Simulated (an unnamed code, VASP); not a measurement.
# HfS2: VASP beside the unnamed code, part 3 of 3

Wanted: the spread between two codes on one cell, functional and k mesh. The cell is taken from a series of VASP runs on this material, whose earlier steps may have relaxed, scaled or displaced it; both programs get it as it stands.

VASP 6.6.1 and the unnamed code.

So far: Starting point; the unnamed code: zone-centre phonons, PBE; VASP: zone-centre phonons, PBE.

### 3. VASP: zone-centre phonons, PBE (continued)

Level of this step: PBE; plane waves and PAW (Hf_pv, S) (VASP).

Numbers of over 12 decimals in the logs are rounded to 6 here.

From OUTCAR (step 3):

```text
ion  position               nearest neighbor table
   1  0.000  0.000  0.000-   2 2.55   3 2.55   2 2.55   3 2.55   2 2.55   3 2.55
   2  0.667  0.333  0.762-   1 2.55   1 2.55   1 2.55
   3  0.333  0.667  0.238-   1 2.55   1 2.55   1 2.55

  LATTYP: Found a hexagonal cell.
 ALAT       =     3.6396640000
 C/A-ratio  =     1.6637695128

 Subroutine GETGRP returns: Found 12 space group operations
 (whereof 12 operations were pure point group operations)

The static configuration has the point symmetry D_3d.

 Found    131 irreducible k-points:

   k-points           NKPTS =    131   k-points in BZ     NKDIM =    131   number of bands    NBANDS=     17

   dimension x,y,z NGX =    24 NGY =   24 NGZ =   40
   dimension x,y,z NGXF=    48 NGYF=   48 NGZF=   80

   ENCUT  =  400.0 eV  29.40 Ry    5.42 a.u.   5.94  5.94  9.88*2*pi/ulx,y,z

   NELECT =      22.0000    total number of electrons

 k-points in reciprocal lattice and weights: Automatic mesh
   0.00000000  0.00000000  0.00000000       0.001
   0.08333333  0.00000000  0.00000000       0.005
   0.16666667 -0.00000000  0.00000000       0.005
   0.25000000  0.00000000  0.00000000       0.005
   0.33333333 -0.00000000  0.00000000       0.005
   0.41666667 -0.00000000  0.00000000       0.005
   0.50000000  0.00000000  0.00000000       0.003
   0.08333333  0.08333333  0.00000000       0.005
   0.16666667  0.08333333  0.00000000       0.010
[...]
0.33333333  0.25000000  0.50000000       0.010
   0.33333333  0.33333333  0.50000000       0.002

 average (electrostatic) potential at core
       1 -39.6266       2 -87.5250       3 -87.5250

  Total        0.1542613      0.1542613      0.4316768      0.0000000      0.0000000      0.0000000
  in kB        3.5576215      3.5576227      9.9554660      0.0000000      0.0000000      0.0000000
  external PRESSURE =       5.6902367 kB  Pullay stress =       0.0000000 kB

  energy-cutoff  :      400.00
  volume of cell :       69.47
      direct lattice vectors                 reciprocal lattice vectors
     3.639664000  0.000000000  0.000000000     0.274750636  0.158627328  0.000000000
    -1.819832000  3.152042000  0.000000000     0.000000000  0.317254656  0.000000000
     0.000000000  0.000000000  6.055562000     0.000000000  0.000000000  0.165137439

 POSITION                                       TOTAL-FORCE (eV/Angst)
 -----------------------------------------------------------------------------------
      0.00000      0.00000      0.00000         0.000000      0.000000      0.000000
      1.81983      1.05068      4.61330        -0.000000     -0.000000      0.001972
     -0.00000      2.10136      1.44226         0.000000      0.000000     -0.001972
 -----------------------------------------------------------------------------------
    total drift:                                0.000000     -0.000000      0.000000

 MACROSCOPIC STATIC DIELECTRIC TENSOR (including local field effects in DFT)
 ------------------------------------------------------
           9.798896    -0.000000     0.000000
           0.000000     9.798899    -0.000000
           0.000000     0.000000     4.625246
 ------------------------------------------------------

 PIEZOELECTRIC TENSOR (including local field effects)  for field in x, y, z        (C/m^2)
          XX          YY          ZZ          XY          YZ          ZX
  --------------------------------------------------------------------------------
  x     0.00000     0.00000     0.00000     0.00000     0.00000     0.00000
  y     0.00000     0.00000     0.00000     0.00000     0.00000     0.00000
  z     0.00000     0.00000     0.00000     0.00000     0.00000     0.00000

 BORN EFFECTIVE CHARGES (including local field effects) (in |e|, cummulative output)
 ---------------------------------------------------------------------------------
 ion    1
    1     6.72364     0.00000     0.00000
    2     0.00000     6.72364     0.00000
    3    -0.00000    -0.00000     1.74297
 ion    2
    1    -3.36182     0.00000     0.00000
    2     0.00000    -3.36182     0.00000
    3    -0.00000     0.00000    -0.87148
 ion    3
    1    -3.36182     0.00000     0.00000
    2     0.00000    -3.36182     0.00000
    3     0.00000     0.00000    -0.87148

 Eigenvectors and eigenvalues of the dynamical matrix
 ----------------------------------------------------

   1 f  =    9.616059 THz    60.419481 2PiTHz  320.757202 cm-1    39.768807 meV
             X         Y         Z           dx          dy          dz
      0.000000  0.000000  0.000000    -0.000000   -0.000000   -0.000000
      1.819834  1.050680  4.613299    -0.000000   -0.000000   -0.707107
     -0.000002  2.101362  1.442263     0.000000    0.000000    0.707107

   2 f  =    9.003863 THz    56.572940 2PiTHz  300.336543 cm-1    37.236969 meV
             X         Y         Z           dx          dy          dz
      0.000000  0.000000  0.000000    -0.000000   -0.000000    0.513865
      1.819834  1.050680  4.613299    -0.000000   -0.000000   -0.606606
     -0.000002  2.101362  1.442263     0.000000    0.000000   -0.606606

   3 f  =    7.614357 THz    47.842414 2PiTHz  253.987600 cm-1    31.490435 meV
             X         Y         Z           dx          dy          dz
      0.000000  0.000000  0.000000    -0.000000    0.000000   -0.000000
      1.819834  1.050680  4.613299    -0.000000   -0.707107    0.000000
     -0.000002  2.101362  1.442263     0.000000    0.707107    0.000000

   4 f  =    7.614355 THz    47.842406 2PiTHz  253.987558 cm-1    31.490430 meV
             X         Y         Z           dx          dy          dz
      0.000000  0.000000  0.000000     0.000000   -0.000000    0.000000
      1.819834  1.050680  4.613299    -0.707107    0.000000    0.000000
     -0.000002  2.101362  1.442263     0.707107   -0.000000    0.000000

   5 f  =    4.361038 THz    27.401211 2PiTHz  145.468574 cm-1    18.035796 meV
             X         Y         Z           dx          dy          dz
      0.000000  0.000000  0.000000    -0.000000   -0.512080   -0.000000
      1.819834  1.050680  4.613299     0.000000    0.607361    0.000000
     -0.000002  2.101362  1.442263     0.000000    0.607361    0.000000

   6 f  =    4.361037 THz    27.401206 2PiTHz  145.468550 cm-1    18.035793 meV
             X         Y         Z           dx          dy          dz
      0.000000  0.000000  0.000000     0.512080   -0.000000   -0.000000
      1.819834  1.050680  4.613299    -0.607361    0.000000   -0.000000
     -0.000002  2.101362  1.442263    -0.607361    0.000000   -0.000000

   7 f/i=    0.002771 THz     0.017414 2PiTHz    0.092446 cm-1     0.011462 meV
             X         Y         Z           dx          dy          dz
      0.000000  0.000000  0.000000     0.000000   -0.000000    0.857871
      1.819834  1.050680  4.613299     0.000000   -0.000000    0.363358
     -0.000002  2.101362  1.442263     0.000000   -0.000000    0.363358

   8 f/i=    0.010410 THz     0.065406 2PiTHz    0.347232 cm-1     0.043051 meV
             X         Y         Z           dx          dy          dz
      0.000000  0.000000  0.000000    -0.858938    0.000020    0.000000
      1.819834  1.050680  4.613299    -0.362096    0.000008    0.000000
     -0.000002  2.101362  1.442263    -0.362096    0.000008    0.000000

   9 f/i=    0.010410 THz     0.065406 2PiTHz    0.347232 cm-1     0.043051 meV
             X         Y         Z           dx          dy          dz
      0.000000  0.000000  0.000000     0.000020    0.858938    0.000000
      1.819834  1.050680  4.613299     0.000008    0.362096    0.000000
     -0.000002  2.101362  1.442263     0.000008    0.362096    0.000000

 MACROSCOPIC STATIC DIELECTRIC TENSOR IONIC CONTRIBUTION
 ------------------------------------------------------
          32.212363     0.000000    -0.000000
           0.000000    32.212373     0.000000
          -0.000000     0.000000     0.505902
 ------------------------------------------------------

 ELASTIC MODULI CONTR FROM IONIC RELAXATION (kBar)
 Direction    XX          YY          ZZ          XY          YZ          ZX
 --------------------------------------------------------------------------------
 XX        -444.9846   -301.9568   -615.3419     -0.0000    230.1519      0.0000
 YY        -301.9568   -444.9848   -615.3421      0.0000   -230.1520     -0.0000
 ZZ        -615.3419   -615.3421  -1013.8565      0.0000     -0.0000     -0.0000
 XY          -0.0000      0.0000      0.0000    -71.5140      0.0000    211.3193
 YZ         230.1519   -230.1520     -0.0000      0.0000   -740.6931     -0.0000
 ZX           0.0000     -0.0000     -0.0000    211.3193     -0.0000   -624.4355
 --------------------------------------------------------------------------------

 PIEZOELECTRIC TENSOR IONIC CONTR  for field in x, y, z        (C/m^2)
          XX          YY          ZZ          XY          YZ          ZX
  --------------------------------------------------------------------------------
  x     0.00000     0.00000     0.00000    -0.00000    -0.00000     0.00000
  y    -0.00000     0.00000     0.00000    -0.00000     0.00000     0.00000
  z    -0.00000     0.00000    -0.00000     0.00000    -0.00000    -0.00000
```

Energies printed during the response cycles are not total energies of the cell. The dielectric response converges more slowly with the mesh than energies do, so tensor and charges may still move on a finer one. Harder data sets than Hf_pv exist (the GW ones), and pressures, volumes and forces can shift noticeably with them.

### 4. Side by side

Known differences besides the potentials themselves: the data sets hold 38 valence electrons in the unnamed code (default PAW (the set named soft_2) files) and 22 in VASP; the cutoff is 420 eV in the unnamed code and 400 eV in VASP. Total energies have different zeros and are not compared.

Both answers:

```tsv
quantity	unnamed code	VASP	difference
ε∞ xx	9.81	9.80	+0.11 %
ε∞ yy	9.81	9.80	+0.11 %
ε∞ zz	4.64	4.63	+0.39 %
Born charge of Hf1 (mean of the diagonal) (e)	5.05	5.06	-0.01
Born charge of S2 (mean of the diagonal) (e)	-2.53	-2.53	+0.01
optical mode 1 to 2 (cm⁻¹)	147.8	145.5	+1.64 %
optical mode 3 to 4 (cm⁻¹)	254.6	254.0	+0.26 %
optical mode 5 (cm⁻¹)	299.9	300.3	-0.15 %
optical mode 6 (cm⁻¹)	320.4	320.8	-0.10 %
```

Modes are paired by rising frequency and degeneracy, not by their patterns, so a pair may still set unlike modes beside each other.

### 5. Outcome

| Item | Value |
| --- | --- |
| r.m.s. difference of the optical zone-centre modes, each program's sorted by frequency (zone-centre phonons, PBE) | 1.4 cm⁻¹ |
| difference in optical mode 1 to 2 (zone-centre phonons, PBE) | +1.6 % |

In words: The r.m.s. difference of the optical zone-centre modes, each program's sorted by frequency is 1.4 cm⁻¹ (zone-centre phonons, PBE). Among the rows given in per cent, the largest difference of the zone-centre phonons, PBE pair is in optical mode 1 to 2, +1.6 %. How closely two codes agree says nothing of how well the functional describes the real material.

Measured cost of the runs behind these results (PBE, HfS2, 3 atoms, k-mesh 12×12×8), on shared hosts:

| program | run | cutoff | hardware | wall time |
| --- | --- | --- | --- | --- |
| VASP | DFPT phonons and dielectric response | 400 eV | 4 MPI ranks of Intel Xeon Platinum 8488C (Sapphire Rapids) | not given |
| unnamed code | DFPT phonons | 420 eV | 4 threads of Arm Neoverse N1 | 5.1 min |

[Lines on the potential files, build, host, timing and source positions are cut from VASP's logs without a mark.]

[Logs are printed without paths, hosts, clocks, repeated set-up lines and the standing remarks that a program may print on its own settings, such as how far it seeks lower states.]

[Hosts, paths, dates, database ids (printed as entryN), source tags and the programs' standing remarks are cut or masked in the printed files.]
